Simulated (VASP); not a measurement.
# Cu3Pd (Pm-3m) in VASP: single point with PBEsol

Aim: the single point of Cu3Pd with PBEsol.

Everything below comes from runs of VASP 6.6.1. Logs are shortened: lines on timing, memory, paths and dates and some standing lists are left out, and cuts for length are marked.

## (1) Starting point

Symmetry: Pm-3m, No. 221, cubic system. The conventional cell has a = 3.722 Å, b = 3.722 Å, c = 3.722 Å, α = 90.00°, β = 90.00°, γ = 90.00°. Cu (site symmetry 4/mmm) has 8 Cu at 2.63 Å and 4 Pd at 2.63 Å as nearest neighbours. Pd (site symmetry m-3m) has 12 Cu at 2.63 Å as nearest neighbours.

## (2) Single point, PBEsol

Contents of INCAR:

```
SYSTEM = Cu3Pd
PREC     = Accurate       ! precision mode
ENCUT    = 520            ! plane-wave cutoff, eV
EDIFF    = 1E-6           ! SCF threshold, eV
ISMEAR   = 0              ! smearing method
SIGMA    = 0.1            ! smearing width, eV
LREAL    = .False.        ! projectors in reciprocal space
LASPH    = .True.         ! aspherical terms in the spheres
NELM     = 80             ! most SCF steps
ALGO     = Normal         ! electronic algorithm
ISIF     = 2              ! what is computed and relaxed
LWAVE    = .False.        ! write WAVECAR
LCHARG   = .True.         ! write CHGCAR
GGA      = PS             ! functional
LELF     = .True.         ! ELF
LVHAR    = .True.       
NBANDS   = 30             ! bands
```

Contents of KPOINTS:

```
regular mesh
0
Gamma
  6 6 6
  0 0 0
```

Contents of POSCAR:

```
Cu3Pd
1.0
    3.7220000000      0.0000000000      0.0000000000
    0.0000000000      3.7220000000      0.0000000000
    0.0000000000      0.0000000000      3.7220000000
Cu Pd
3 1
Direct
    0.0000000000      0.5000000000      0.5000000000
    0.5000000000      0.0000000000      0.5000000000
    0.5000000000      0.5000000000      0.0000000000
    0.0000000000      0.0000000000      0.0000000000
```

Potentials or basis: VASP PAW PBE potentials, release 64 (Cu, Pd).

Command:

```bash
$ cat potpaw_PBE.64/Cu/POTCAR potpaw_PBE.64/Pd/POTCAR > POTCAR
$ mpirun -np 1 vasp_std > vasp.out
```

OUTCAR:

```text
SYSTEM = Cu3Pd
   PREC = Accurate
   ENCUT = 520
   EDIFF = 1E-6
   ISMEAR = 0
   LREAL = .False.
   LASPH = .True.
   NELM = 80
   ISIF = 2
   GGA = PS

 ion  position               nearest neighbor table
   1  0.000  0.500  0.500-   2 2.63   3 2.63   4 2.63   3 2.63   4 2.63   2 2.63   4 2.63   4 2.63
                             2 2.63   3 2.63   3 2.63   2 2.63
   2  0.500  0.000  0.500-   1 2.63   3 2.63   4 2.63   3 2.63   4 2.63   1 2.63   3 2.63   3 2.63
                             1 2.63   4 2.63   4 2.63   1 2.63
   3  0.500  0.500  0.000-   1 2.63   2 2.63   4 2.63   1 2.63   2 2.63   2 2.63   4 2.63   2 2.63
                             1 2.63   4 2.63   1 2.63   4 2.63
   4  0.000  0.000  0.000-   1 2.63   2 2.63   3 2.63   1 2.63   2 2.63   1 2.63   3 2.63   1 2.63
                             2 2.63   3 2.63   2 2.63   3 2.63

  LATTYP: Found a simple cubic cell.
 ALAT       =     3.7220000000

  Lattice vectors:

 A1 = (   3.7220000000,   0.0000000000,   0.0000000000)
 A2 = (   0.0000000000,   3.7220000000,   0.0000000000)
 A3 = (   0.0000000000,   0.0000000000,   3.7220000000)

Analysis of symmetry for initial positions (statically):
=====================================================================
 Subroutine PRICEL returns:
 Original cell was already a primitive cell.

 Routine SETGRP: Setting up the symmetry group for a
 simple cubic supercell.

 Subroutine GETGRP returns: Found 48 space group operations
 (whereof 48 operations were pure point group operations)
 out of a pool of 48 trial point group operations.

The static configuration has the point symmetry O_h .

Analysis of symmetry for dynamics (positions and initial velocities):
=====================================================================
 Subroutine PRICEL returns:
 Original cell was already a primitive cell.

 Routine SETGRP: Setting up the symmetry group for a
 simple cubic supercell.

 Subroutine GETGRP returns: Found 48 space group operations
 (whereof 48 operations were pure point group operations)
 out of a pool of 48 trial point group operations.

The dynamic configuration has the point symmetry O_h .

 Subroutine INISYM returns: Found 48 space group operations
 (whereof 48 operations are pure point group operations),
 and found     1 'primitive' translations

----------------------------------------------------------------------------------------

                                     Primitive cell

  volume of cell :      51.5619

  direct lattice vectors                    reciprocal lattice vectors
     3.722000000  0.000000000  0.000000000     0.268672757  0.000000000  0.000000000
     0.000000000  3.722000000  0.000000000     0.000000000  0.268672757  0.000000000
     0.000000000  0.000000000  3.722000000     0.000000000  0.000000000  0.268672757

  length of vectors
     3.722000000  3.722000000  3.722000000     0.268672757  0.268672757  0.268672757

  position of ions in fractional coordinates (direct lattice)
     0.000000000  0.500000000  0.500000000
     0.500000000  0.000000000  0.500000000
     0.500000000  0.500000000  0.000000000
     0.000000000  0.000000000  0.000000000

  ion indices of the primitive-cell ions
   primitive index   ion index
                 1           1
                 2           2
                 3           3
                 4           4

----------------------------------------------------------------------------------------

 KPOINTS: regular mesh

Automatic generation of k-mesh.
 Grid dimensions read from file:
 generate k-points for:    6    6    6

 Generating k-lattice:

  Cartesian coordinates                     Fractional coordinates (reciprocal lattice)
     0.044778793  0.000000000  0.000000000     0.166666667  0.000000000  0.000000000
     0.000000000  0.044778793  0.000000000     0.000000000  0.166666667  0.000000000
     0.000000000  0.000000000  0.044778793     0.000000000  0.000000000  0.166666667

  Length of vectors
     0.044778793  0.044778793  0.044778793

  Shift w.r.t. Gamma in fractional coordinates (k-lattice)
     0.000000000  0.000000000  0.000000000

 Subroutine IBZKPT returns following result:
 ===========================================

 Found     20 irreducible k-points:

 Following reciprocal coordinates:
            Coordinates               Weight
  0.000000  0.000000  0.000000      1.000000
  0.166667  0.000000  0.000000      6.000000
  0.333333  0.000000  0.000000      6.000000
  0.500000  0.000000  0.000000      3.000000
  0.166667  0.166667  0.000000     12.000000
  0.333333  0.166667  0.000000     24.000000
[... 12 lines left out ...]
  0.500000  0.500000  0.333333      6.000000
  0.500000  0.500000  0.500000      1.000000
   k-points           NKPTS =     20   k-points in BZ     NKDIM =     20   number of bands    NBANDS=     30
   number of dos      NEDOS =    301   number of ions     NIONS =      4
   total plane-waves  NPLWV =  21952
   dimension x,y,z NGX =    28 NGY =   28 NGZ =   28
   dimension x,y,z NGXF=    56 NGYF=   56 NGZF=   56
   ions per type =               3   1
   NGX,Y,Z   is equivalent  to a cutoff of  12.51, 12.51, 12.51 a.u.
   NGXF,Y,Z  is equivalent  to a cutoff of  25.01, 25.01, 25.01 a.u.
 SYSTEM =  Cu3Pd
   PREC   = accura    normal or accurate (medium, high low for compatibility)
   ISTART =      0    job   : 0-new  1-cont  2-samecut
   ICHARG =      2    charge: 1-file 2-atom 10-const
   ISPIN  =      1    spin polarized calculation?
   LNONCOLLINEAR =      F non collinear calculations
   LSORBIT =      F    spin-orbit coupling
   LASPH  =      T    aspherical Exc in radial PAW
   ENCUT  =  520.0 eV  38.22 Ry    6.18 a.u.   6.92  6.92  6.92*2*pi/ulx,y,z
   NELM   =     80;   NELMIN=  2; NELMDL= -5     # of ELM steps
   EDIFF  = 0.1E-05   stopping-criterion for ELM
   LREAL  =      F    real-space projection
   EDIFFG = 0.1E-04   stopping-criterion for IOM
   NSW    =      0    number of steps for IOM
   IBRION =     -1    ionic relax: 0-MD 1-quasi-New 2-CG
   NFREE  =      0    steps in history (QN), initial steepest desc. (CG)
   ISIF   =      2    stress and relaxation
   ISYM   =      2    0-nonsym 1-usesym 2-fastsym
   POTIM  = 0.5000    time-step for ionic-motion
   TEBEG  =    0.0;   TEEND  =   0.0 temperature during run
   PSTRESS=    0.0 pullay stress
   NELECT =      43.0000    total number of electrons
   NUPDOWN=      -1.0000    fix difference up-down
   EMIN   =  10.00;   EMAX   =-10.00  energy-range for DOS
   EFERMI =   0.00;   METHOD = LEGACY
   ISMEAR =     0;   SIGMA  =   0.10  broadening in eV -4-tet -1-fermi 0-gaus
   EFERMI_NEDOS =   21; number of points for ismear=-14 and -15
   IALGO  =     38    algorithm
   IMIX   =      4    mixing-type and parameters
     AMIX     =   0.40;   BMIX     =  1.00
     AMIX_MAG =   1.60;   BMIX_MAG =  1.00
  volume/ion in A,a.u.               =      12.89        86.99
  Fermi-wavevector in a.u.,A,eV,Ry     =   1.540948  2.911969 32.307311  2.374520
  Thomas-Fermi vector in A             =   2.646963
   LORBIT       =      0    0 simple, 1 ext, 2 COOP (PROOUT), +10 PAW based schemes
   GGA     = PS    functional components
   LHFCALC =     F    Hartree Fock is set to
   AEXX    =    0.0000 exact exchange contribution
   IVDW    =     0    specifies the selected vdW correction
   LEPSILON=     F    determine dielectric tensor
   LRPA    =     F    only Hartree local field effects (RPA)
 non-spin polarized calculation
 Gauss-broadening in eV      SIGMA  =   0.10
  energy-cutoff  :      520.00
  volume of cell :       51.56
 maximum number of plane-waves:      1409
 NGX is ok and might be reduce to    28
   NGX = 13   NGY = 13   NGZ = 13

 number of electron      43.0000078 magnetization

 Free energy of the ion-electron system (eV)
  ---------------------------------------------------
  ext. energy  EPLUGINS =         0.00000000
  ---------------------------------------------------
  free energy    TOTEN  =       -19.22416599 eV

  energy without entropy =      -19.21334187  energy(sigma->0) =      -19.21875393

 E-fermi :   7.5308     XC(G=0): -12.8720

 val. band max:        7.5249519444   @ k =   0.5000   0.5000   0.3333
 cond. band min:       7.5568503722   @ k =   0.5000   0.5000   0.0000
 fundamental gap:      0.0318984277
 Fermi energy:         7.5308166425

 k-point     1 :       0.0000    0.0000    0.0000
  band No.  band energies     occupation
      1      -0.8914      2.00000
      2       2.6052      2.00000
      3       2.6052      2.00000
      4       3.3102      2.00000
      5       3.3102      2.00000
      6       3.3102      2.00000
[... 22 lines left out ...]
     29      19.5028      0.00000
     30      19.5028      0.00000

 k-point     2 :       0.1667    0.0000    0.0000
  band No.  band energies     occupation
      1      -0.5628      2.00000
      2       2.7182      2.00000
      3       2.7568      2.00000
      4       3.4026      2.00000
      5       3.4206      2.00000
      6       3.4206      2.00000
[... 22 lines left out ...]
     29      18.9353      0.00000
     30      18.9353      0.00000

 k-point     3 :       0.3333    0.0000    0.0000
  band No.  band energies     occupation
      1       0.3759      2.00000
      2       2.6814      2.00000
      3       3.1140      2.00000
      4       3.6466      2.00000
      5       3.7472      2.00000
      6       3.7472      2.00000
[... 22 lines left out ...]
     29      17.9438      0.00000
     30      18.5381      0.00000

 k-point     4 :       0.5000    0.0000    0.0000
  band No.  band energies     occupation
      1       1.7003      2.00000
      2       1.7112      2.00000
      3       3.3359      2.00000
      4       3.8524      2.00000
      5       4.0626      2.00000
      6       4.1233      2.00000
[... 484 lines left out ...]
     29      23.6582      0.00000
     30      23.9764      0.00000

 k-point    19 :       0.5000    0.5000    0.3333
  band No.  band energies     occupation
      1       2.4918      2.00000
      2       2.6142      2.00000
      3       2.6142      2.00000
      4       3.4870      2.00000
      5       4.6349      2.00000
      6       4.8427      2.00000
[... 22 lines left out ...]
     29      24.9747      0.00000
     30      24.9841      0.00000

 k-point    20 :       0.5000    0.5000    0.5000
  band No.  band energies     occupation
      1       2.4502      2.00000
      2       2.4502      2.00000
      3       2.4502      2.00000
      4       3.4160      2.00000
      5       4.7595      2.00000
      6       4.7595      2.00000
[... 22 lines left out ...]
     29      27.0070      0.00000
     30      27.0078      0.00000

------------------------ aborting loop because EDIFF is reached ----------------------------------------

  FORCE on cell =-STRESS in cart. coord.  units (eV):
  Direction    XX          YY          ZZ          XY          YZ          ZX
  --------------------------------------------------------------------------------------
  -------------------------------------------------------------------------------------
  Total       -2.6742559     -2.6742559     -2.6742559     -0.0000000     -0.0000000      0.0000000
  in kB      -83.0968258    -83.0968258    -83.0968258     -0.0000000     -0.0000000      0.0000000
  external PRESSURE =     -83.0968258 kB  Pullay stress =       0.0000000 kB

 VOLUME and BASIS-vectors are now :
 -----------------------------------------------------------------------------
  energy-cutoff  :      520.00
  volume of cell :       51.56
      direct lattice vectors                 reciprocal lattice vectors
     3.722000000  0.000000000  0.000000000     0.268672757  0.000000000  0.000000000
     0.000000000  3.722000000  0.000000000     0.000000000  0.268672757  0.000000000
     0.000000000  0.000000000  3.722000000     0.000000000  0.000000000  0.268672757

 POSITION                                       TOTAL-FORCE (eV/Angst)
 -----------------------------------------------------------------------------------
      0.00000      1.86100      1.86100         0.000000      0.000000      0.000000
      1.86100      0.00000      1.86100         0.000000      0.000000      0.000000
      1.86100      1.86100      0.00000         0.000000      0.000000      0.000000
      0.00000      0.00000      0.00000         0.000000      0.000000      0.000000
 -----------------------------------------------------------------------------------
    total drift:                                0.000000      0.000000      0.000000

  FREE ENERGIE OF THE ION-ELECTRON SYSTEM (eV)
  ---------------------------------------------------
  free  energy   TOTEN  =       -19.2241659885 eV

  energy  without entropy=      -19.2133418652  energy(sigma->0) =      -19.21875393
```

It took 32 s on 1 thread of AMD EPYC 7R43 (Zen 3), shared host; peak memory 0.13 GiB.

What came out:

```yaml
Free_energy: -19.2242 eV
Pressure: -8.3 GPa
Band_gap_on_the_k_mesh: none (metal or under the smearing width)
```

Caveat: the PAW data sets were made with another functional, which shifts forces and pressure a little.
